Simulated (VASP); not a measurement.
Input of a VASP 6.6.1 run:

Contents of INCAR:

```
SYSTEM = CoPd
PREC = Accurate ; ENCUT = 520
EDIFF = 1E-6 ; ISMEAR = -1
SIGMA = 0.1 ; LREAL = .False.
LASPH = .True. ; NELM = 150
ALGO = Normal ; ISIF = 2
LWAVE = .False. ; LCHARG = .False.
ISPIN = 2 ; MAGMOM = 0 0
LORBIT = 11 ; NUPDOWN = 0.0
LMAXMIX = 4 ; GGA = PS
NBANDS = 20
```

KPOINTS

```
Automatic mesh
0
Gamma
  14 14 14
  0 0 0
```

File POSCAR:

```
CoPd
1.0
    1.3459330638      0.7770748167      4.2939193827
   -1.3459330638      0.7770748167      4.2939193827
    0.0000000000     -1.5541496334      4.2939193827
Co Pd
1 1
Direct
    0.0000000000      0.0000000000      0.0000000000
    0.5000000000      0.5000000000      0.5000000000
```

Potentials or basis: VASP PAW PBE potentials, release 64 (Co, Pd).

Launch:

```sh
$ cat potpaw_PBE.64/Co/POTCAR potpaw_PBE.64/Pd/POTCAR > POTCAR
$ mpirun -np 1 vasp_std > vasp.out
```

(1) Predict the pressure.

Results:

(1) -15.0 GPa.

Caveat: the PAW data sets were made with another functional, which shifts forces and pressure a little; the total moment is fixed, so each spin has its own Fermi level.

Timing: the PBEsol single point behind this (2 atoms in its input) took 23 min of wall time on one MPI rank of AMD EPYC 7R13. The host was shared with other jobs.
